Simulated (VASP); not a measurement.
Write the native input for VASP 6.6.1 that does the following.

```yaml
Task: single point
Functional: PBEsol
Potentials_or_basis: VASP PAW PBE potentials, release 64 (Nb_sv, Ru_pv)
Cutoff: 520 eV
k_mesh: 16 × 16 × 16
Occupations: gaussian, width 0.15 eV
Spin: no spin polarisation
Dipole_correction: no
Further_INCAR_settings: ALGO = Normal; EDIFF = 1e-06; NBANDS = 20
```

The structure of NbRu lies in POSCAR:

```
NbRu
1.0
    3.1840000000      0.0000000000      0.0000000000
    0.0000000000      3.1840000000      0.0000000000
    0.0000000000      0.0000000000      3.1840000000
Nb Ru
1 1
Direct
    0.0000000000      0.0000000000      0.0000000000
    0.5000000000      0.5000000000      0.5000000000
```

The input as run:

INCAR

```
PREC     = Accurate       # precision mode
ENCUT    = 520            # plane-wave cutoff, eV
EDIFF    = 1E-6           # SCF threshold, eV
ISMEAR   = 0              # smearing method
SIGMA    = 0.15           # smearing width, eV
LREAL    = F              # projectors in reciprocal space
LASPH    = T              # aspherical terms in the spheres
NELM     = 100            # most SCF steps
ALGO     = Normal         # electronic algorithm
ISIF     = 2              # what is computed and relaxed
LWAVE    = F              # write WAVECAR
LCHARG   = T              # write CHGCAR
GGA      = PS             # functional
LELF     = T              # ELF
LVHAR    = T            
NBANDS   = 20             # bands
```

KPOINTS

```
regular mesh
0
Gamma
  16 16 16
```

Potentials or basis: VASP PAW PBE potentials, release 64 (Nb_sv, Ru_pv).

Launch:

```sh
$ cat potpaw_PBE.64/Nb_sv/POTCAR potpaw_PBE.64/Ru_pv/POTCAR > POTCAR
$ mpirun -np 1 vasp_std > vasp.out
```

It gave:

| Property | Result |
| --- | --- |
| Pressure | -10.0 GPa |
| Band gap on the k mesh | zero (an odd number of electrons rules out a gap without spin polarisation) |

Caveat: the pressure is far from zero, so the cell isn’t at rest at this level; the potentials were made for another functional, which shifts forces and pressure.

It took 31 s on 1 thread of Intel(R) Xeon(R) 6975P-C (Granite Rapids), on a shared host, peak memory 0.22 GiB.
